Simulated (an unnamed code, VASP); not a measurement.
**SmClO in two plane-wave programs**

Wanted: the spread between two codes on one cell, functional and k mesh.

Main program and level: unnamed code; plane waves, with VASP 6.6.1 beside it; band structure at LDA, band structure at PBE and band structure at LDA, DFT+U.

The database entry behind the starting cell differs from later determinations by our own check (rounded inner coordinates), so it need not match the best structure at ambient conditions.

In doubt: warnings of the run leave room for a lower electronic state, so energies may not be the lowest and differences between runs may mislead; a part-filled 4f shell, where there is one, can sit in one of many states, so energies may not be the lowest and differences between runs may mislead; derivatives with an open 4f shell can jump between states, which bears on forces and vibrations.

## 1. The starting structure

Symmetry: P4/nmm, No. 129, tetragonal system. The conventional cell has a = 3.982 Å, b = 3.982 Å, c = 6.721 Å, α = 90.00°, β = 90.00°, γ = 90.00°. Nearest to Sm lie 4 O at 2.30 Å and 6 Cl at 3.09 to 3.63 Å and 4 Sm at 3.63 Å. Nearest to Cl lie 6 Sm at 3.09 to 3.63 Å. O has 4 Sm at 2.30 Å nearest. Farther neighbours and most contacts between anions are not listed.

## 2. VASP: band structure, LDA

With cell and atoms fixed, the geometry can't cause a difference; cores, projectors, grids and the points listed under the comparison can.

Lines of VASP's logs that name or quote its potential files are left out.

The input, INCAR:

```
SYSTEM = SmClO
PREC = Accurate
ENCUT = 460
EDIFF = 1E-06
NELM = 150
ISMEAR = 0
SIGMA = 0.03
LREAL = .FALSE.
ALGO = Normal
GGA = CA
NBANDS = 48
ISPIN = 2
MAGMOM = 5 -5 0 0 0 0
LMAXMIX = 6
AMIX = 0.2
BMIX = 1E-04
AMIX_MAG = 0.8
BMIX_MAG = 1E-04
LORBIT = 11
LWAVE = .FALSE.
LCHARG = .FALSE.
KPAR = 4
```

The input, POSCAR:

```
SmClO
1.0
    3.9820000000      0.0000000000      0.0000000000
    0.0000000000      3.9820000000      0.0000000000
    0.0000000000      0.0000000000      6.7210000000
Sm Cl O
2 2 2
Direct
    0.5000000000      0.0000000000      0.8300000000
    0.0000000000      0.5000000000      0.1700000000
    0.5000000000      0.0000000000      0.3700000000
    0.0000000000      0.5000000000      0.6300000000
    0.5000000000      0.5000000000      0.0000000000
    0.0000000000      0.0000000000      0.0000000000
```

The input, KPOINTS:

```
Automatic mesh
0
Gamma
6 6 4
0 0 0
```

The input, KPOINTS_OPT:

```
Line mode
8
Line-mode
Reciprocal
  0.00000000   0.00000000   0.00000000 GAMMA
  0.00000000   0.50000000   0.00000000 X

  0.00000000   0.50000000   0.00000000 X
  0.50000000   0.50000000   0.00000000 M

  0.50000000   0.50000000   0.00000000 M
  0.00000000   0.00000000   0.00000000 GAMMA

  0.00000000   0.00000000   0.00000000 GAMMA
  0.00000000   0.00000000   0.50000000 Z

  0.00000000   0.00000000   0.50000000 Z
  0.00000000   0.50000000   0.50000000 R

  0.00000000   0.50000000   0.50000000 R
  0.50000000   0.50000000   0.50000000 A

  0.50000000   0.50000000   0.50000000 A
  0.00000000   0.00000000   0.50000000 Z

  0.00000000   0.50000000   0.00000000 X
  0.00000000   0.50000000   0.50000000 R

  0.50000000   0.50000000   0.00000000 M
  0.50000000   0.50000000   0.50000000 A
```

PAW data sets: Sm, Cl and O (PBE family, release 64).

Launch:

```
$ mpirun -np 4 vasp_std
```

Numbers of over 12 decimals in the logs are rounded to 6 here.

Log:

```text
[banner, memory and clock lines left out]
running    4 mpi-ranks, on    1 nodes
 distrk:  each k-point on    1 cores,    4 groups
 distr:  one band on    1 cores,    1 groups

 POSCAR found type information on POSCAR SmClO
 POSCAR found :  3 types and       6 ions
|                                                                             |
|               ----> ADVICE to this user running VASP <----                  |
|                                                                             |
|     You enforced a specific xc type in the INCAR file but a different       |
|     [... a line on the potential file left out ...]
|     I HOPE YOU KNOW WHAT YOU ARE DOING!                                     |
|                                                                             |

 LDA part: xc-table for (Slater(with rela. corr.)+CA(PZ))
 , standard interpolation
 POSCAR, INCAR and KPOINTS ok, starting setup
 FFT: planning ... GRIDC
 FFT: planning ... GRID_SOFT
 FFT: planning ... GRID
 WAVECAR not read
 entering main loop
       N       E                     dE             d eps       ncg     rms          rms(c)
DAV:   1     0.478637974130E+03    0.47864E+03   -0.19442E+04  9032   0.447E+03
DAV:   2     0.557895687316E+02   -0.42285E+03   -0.35381E+03  9656   0.566E+02
DAV:   3    -0.437669679957E+02   -0.99557E+02   -0.95016E+02  9296   0.205E+02
DAV:   4    -0.540498990242E+02   -0.10283E+02   -0.10151E+02 10584   0.551E+01
DAV:   5    -0.556517018164E+02   -0.16018E+01   -0.15791E+01 11320   0.236E+01    0.522E+01
DAV:   6    -0.516193685283E+02    0.40323E+01   -0.15485E+01 10528   0.580E+01    0.682E+01
DAV:   7    -0.520477949909E+02   -0.42843E+00   -0.49546E+00  9512   0.111E+01    0.556E+01
DAV:   8    -0.521335546153E+02   -0.85760E-01   -0.45355E-01 11400   0.457E+00    0.406E+01
DAV:   9    -0.521251634079E+02    0.83912E-02   -0.71377E-01 10912   0.133E+01    0.279E+01
DAV:  10    -0.521279821355E+02   -0.28187E-02   -0.22145E+00  9712   0.368E+01    0.143E+01
DAV:  11    -0.520571478116E+02    0.70834E-01   -0.18073E-01 10408   0.565E+00    0.896E+00
DAV:  12    -0.519901293163E+02    0.67018E-01   -0.19965E-01  9288   0.119E+01    0.681E+00
DAV:  13    -0.520026525151E+02   -0.12523E-01   -0.58038E-01 10552   0.673E+00    0.544E+00
DAV:  14    -0.519935755076E+02    0.90770E-02   -0.12462E-01  9688   0.682E+00    0.460E+00
[...]
DAV:  25    -0.519930994513E+02    0.26230E-04   -0.10932E-04  8760   0.136E-01    0.820E-01
DAV:  26    -0.519930874248E+02    0.12027E-04   -0.33147E-05  9496   0.546E-02    0.662E-01
DAV:  27    -0.519930842330E+02    0.31918E-05   -0.13144E-05  7128   0.966E-02    0.546E-01
DAV:  28    -0.519930786808E+02    0.55523E-05   -0.12049E-05  8936   0.293E-02    0.428E-01
DAV:  29    -0.519930743576E+02    0.43231E-05   -0.35053E-06  6240   0.157E-02    0.355E-01
DAV:  30    -0.519930717994E+02    0.25582E-05   -0.21627E-06  4384   0.197E-02    0.285E-01
DAV:  31    -0.519930664379E+02    0.53615E-05   -0.18295E-05  9256   0.301E-02    0.138E-01
DAV:  32    -0.519930656430E+02    0.79498E-06   -0.79351E-07  4208   0.121E-02
   1 F= -.51993066E+02 E0= -.51983647E+02  d E =-.188382E-01  mag=    -0.0000
 Start KPOINTS_OPT (optional k-point list driver)
k-point batch [1-30\72]
       N       E                     dE             ncg
DAV:   1     0.385729470391E+04   -0.24100E+05     9048
DAV:   2    -0.826627977265E+04   -0.12124E+05     9288
DAV:   3    -0.112838382474E+05   -0.30176E+04     9064
DAV:   4    -0.116221308852E+05   -0.33829E+03    10432
DAV:   5    -0.116802455416E+05   -0.58115E+02    11088
DAV:   6    -0.116874110803E+05   -0.71655E+01    10504
DAV:   7    -0.116880446667E+05   -0.63359E+00    10104
DAV:   8    -0.116881225857E+05   -0.77919E-01     9648
DAV:   9    -0.116881281900E+05   -0.56043E-02     9824
DAV:  10    -0.116881288700E+05   -0.68007E-03     9224
DAV:  11    -0.116881289158E+05   -0.45724E-04     8472
DAV:  12    -0.116881289233E+05   -0.75310E-05     6640
DAV:  13    -0.116881289240E+05   -0.74862E-06     4792
[...]
k-point batch [61-72\72]
       N       E                     dE             ncg
DAV:   1     0.276407647519E+05   -0.20297E+05     3600
DAV:   2     0.229202036958E+05   -0.47206E+04     3720
DAV:   3     0.217487123458E+05   -0.11715E+04     3640
DAV:   4     0.216140462581E+05   -0.13467E+03     4200
DAV:   5     0.215918327579E+05   -0.22214E+02     4432
DAV:   6     0.215889634456E+05   -0.28693E+01     4216
DAV:   7     0.215886945798E+05   -0.26887E+00     4176
DAV:   8     0.215886641265E+05   -0.30453E-01     3848
DAV:   9     0.215886616499E+05   -0.24766E-02     4072
DAV:  10     0.215886613230E+05   -0.32691E-03     3600
DAV:  11     0.215886613005E+05   -0.22487E-04     3592
DAV:  12     0.215886612968E+05   -0.37243E-05     2720
DAV:  13     0.215886612964E+05   -0.35918E-06     2168
```

Parts of OUTCAR (step 2):

```text
ion  position               nearest neighbor table
   1  0.500  0.000  0.830-   5 2.30   6 2.30   5 2.30   6 2.30   3 3.09
   2  0.000  0.500  0.170-   5 2.30   6 2.30   6 2.30   5 2.30   4 3.09
   3  0.500  0.000  0.370-   1 3.09
   4  0.000  0.500  0.630-   2 3.09
   5  0.500  0.500  0.000-   1 2.30   2 2.30   1 2.30   2 2.30
   6  0.000  0.000  0.000-   1 2.30   2 2.30   2 2.30   1 2.30

  LATTYP: Found a simple tetragonal cell.
 ALAT       =     3.9820000000
 C/A-ratio  =     1.6878453039

 Subroutine GETGRP returns: Found 16 space group operations
 (whereof  8 operations were pure point group operations)

The static configuration has the point symmetry D_2d.
 The point group associated with its full space group is D_4h.

 Found     30 irreducible k-points:

   k-points           NKPTS =     30   k-points in BZ     NKDIM =     30   number of bands    NBANDS=     48

   dimension x,y,z NGX =    28 NGY =   28 NGZ =   48
   dimension x,y,z NGXF=    56 NGYF=   56 NGZF=   96

   ENCUT  =  460.0 eV  33.81 Ry    5.81 a.u.   6.96  6.96 11.75*2*pi/ulx,y,z

   NELECT =      58.0000    total number of electrons

 k-points in reciprocal lattice and weights: Automatic mesh
   0.00000000  0.00000000  0.00000000       0.007
   0.16666667  0.00000000  0.00000000       0.028
   0.33333333  0.00000000  0.00000000       0.028
   0.50000000  0.00000000  0.00000000       0.014
   0.16666667  0.16666667  0.00000000       0.028
   0.33333333  0.16666667  0.00000000       0.056
   0.50000000  0.16666667  0.00000000       0.028
   0.33333333  0.33333333  0.00000000       0.028
   0.50000000  0.33333333  0.00000000       0.028
[...]
0.50000000  0.33333333  0.50000000       0.028
   0.50000000  0.50000000  0.50000000       0.007

 average (electrostatic) potential at core
       1 -41.2175       2 -41.2175       3 -91.9333       4 -91.9333       5 -70.9476
       6 -70.9476

 E-fermi :   2.8110

 spin component 1
 k-point     1 :       0.0000    0.0000    0.0000
  band No.  band energies     occupation
    ...
     25       2.5242      1.00000
     26       2.5242      1.00000
     27       2.5455      1.00000
     28       2.6495      1.00000
     29       2.7663      0.98243
     30       2.8542      0.02097
     31       2.8542      0.02097
     32       5.4815      0.00000
     33       5.8303      0.00000
     34       6.0846      0.00000
    ...

 k-point     2 :       0.1667    0.0000    0.0000
  band No.  band energies     occupation
    ...
     25       2.5141      1.00000
     26       2.5152      1.00000
     27       2.5953      1.00000
     28       2.7240      0.99998
     29       2.7855      0.88542
     30       2.8142      0.44039
     31       2.8494      0.03534
     32       5.5818      0.00000
     33       5.8546      0.00000
     34       6.0592      0.00000
    ...

 k-point     3 :       0.3333    0.0000    0.0000
  band No.  band energies     occupation
    ...
     25       2.4953      1.00000
     26       2.5408      1.00000
     27       2.6630      1.00000
     28       2.7587      0.99313
     29       2.7940      0.78859
     30       2.8200      0.33589
     31       2.8888      0.00012
     32       5.7350      0.00000
     33       5.8915      0.00000
     34       6.0300      0.00000
    ...

 k-point     4 :       0.5000    0.0000    0.0000
  band No.  band energies     occupation
    ...
     24       1.0045      1.00000
     25       2.4857      1.00000
     26       2.5681      1.00000
     27       2.6952      1.00000
     28       2.7321      0.99990
     29       2.8214      0.31152
     30       2.8266      0.23208
     31       2.9195      0.00000
     32       5.8032      0.00000
     33       5.9190      0.00000
    ...

 k-point     5 :       0.1667    0.1667    0.0000
  band No.  band energies     occupation
    ...
     26       2.5158      1.00000
     27       2.6133      1.00000
     28       2.7774      0.94377
     29       2.7817      0.91657
     30       2.8107      0.50540
     31       2.8512      0.02913
     32       5.6575      0.00000
     33       5.8586      0.00000
     34       6.0432      0.00000
     35       6.0980      0.00000
    ...

 k-point     6 :       0.3333    0.1667    0.0000
  band No.  band energies     occupation
    ...
     25       2.5084      1.00000
     26       2.5445      1.00000
     27       2.6705      1.00000
     28       2.7289      0.99995
     29       2.8056      0.60114
     30       2.8612      0.00904
     31       2.9095      0.00000
     32       5.7818      0.00000
     33       5.8764      0.00000
     34       6.0176      0.00000
    ...

  Total       -3.9152234     -3.9152234     -3.0618760      0.0000000     -0.0000000      0.0000000
  in kB      -58.8614177    -58.8614177    -46.0322045      0.0000000     -0.0000000      0.0000000
  external PRESSURE =     -54.5850133 kB  Pullay stress =       0.0000000 kB

  energy-cutoff  :      460.00
  volume of cell :      106.57
      direct lattice vectors                 reciprocal lattice vectors
     3.982000000  0.000000000  0.000000000     0.251130085  0.000000000  0.000000000
     0.000000000  3.982000000  0.000000000     0.000000000  0.251130085  0.000000000
     0.000000000  0.000000000  6.721000000     0.000000000  0.000000000  0.148787383

 POSITION                                       TOTAL-FORCE (eV/Angst)
 -----------------------------------------------------------------------------------
      1.99100      0.00000      5.57843        -0.000000     -0.000000     -0.192824
      0.00000      1.99100      1.14257         0.000000     -0.000000      0.192824
      1.99100      0.00000      2.48677         0.000000      0.000000     -0.060000
      0.00000      1.99100      4.23423         0.000000     -0.000000      0.060000
      1.99100      1.99100      0.00000         0.000000      0.000000      0.000000
      0.00000      0.00000      0.00000         0.000000     -0.000000      0.000000
 -----------------------------------------------------------------------------------
    total drift:                                0.000000      0.000000      0.000000

  FREE ENERGIE OF THE ION-ELECTRON SYSTEM (eV)
  ---------------------------------------------------
  free  energy   TOTEN  =       -51.9930656430 eV

  energy  without entropy=      -51.9742274516  energy(sigma->0) =      -51.98364655

 total charge
# of ion       s       p       d       f       tot
--------------------------------------------------
    1        2.017   5.627   0.524   5.248  13.416
    2        2.017   5.627   0.524   5.248  13.416
    3        1.581   3.489   0.000   0.000   5.070
    4        1.581   3.489   0.000   0.000   5.070
    5        1.564   3.443   0.000   0.000   5.007
    6        1.564   3.443   0.000   0.000   5.007
--------------------------------------------------
tot         10.324  25.118   1.048  10.496  46.986

 magnetization (x)
# of ion       s       p       d       f       tot
--------------------------------------------------
    1       -0.009  -0.065   0.042   5.047   5.014
    2        0.009   0.065  -0.042  -5.047  -5.014
    3       -0.000   0.005   0.000   0.000   0.005
    4        0.000  -0.005   0.000   0.000  -0.005
    5        0.000   0.000   0.000   0.000   0.000
    6        0.000   0.000   0.000   0.000   0.000
--------------------------------------------------
tot          0.000   0.000  -0.000   0.000   0.000

[... 1 further part left out ...]
```

The magnetic state follows from one typed start and may not be the lowest. The k-mesh is coarse for a metal. Without U or exact exchange, f electrons of an open shell come out too delocalised. The PAW data sets were made with PBE, a small mismatch for LDA. Oxides and halides of Sm are often magnetic insulators, and a metal at this level, without U or exact exchange, may be an artefact.

(Part 1 of 3 ends here.)

[Lines on the potential files, build, host, timing and source positions are cut from VASP's logs without a mark.]

[Logs are printed without paths, hosts, clocks, repeated set-up lines and the standing remarks that a program may print on its own settings, such as how far it seeks lower states.]

[Hosts, paths, dates, database ids (printed as entryN), source tags and the programs' standing remarks are cut or masked in the printed files.]
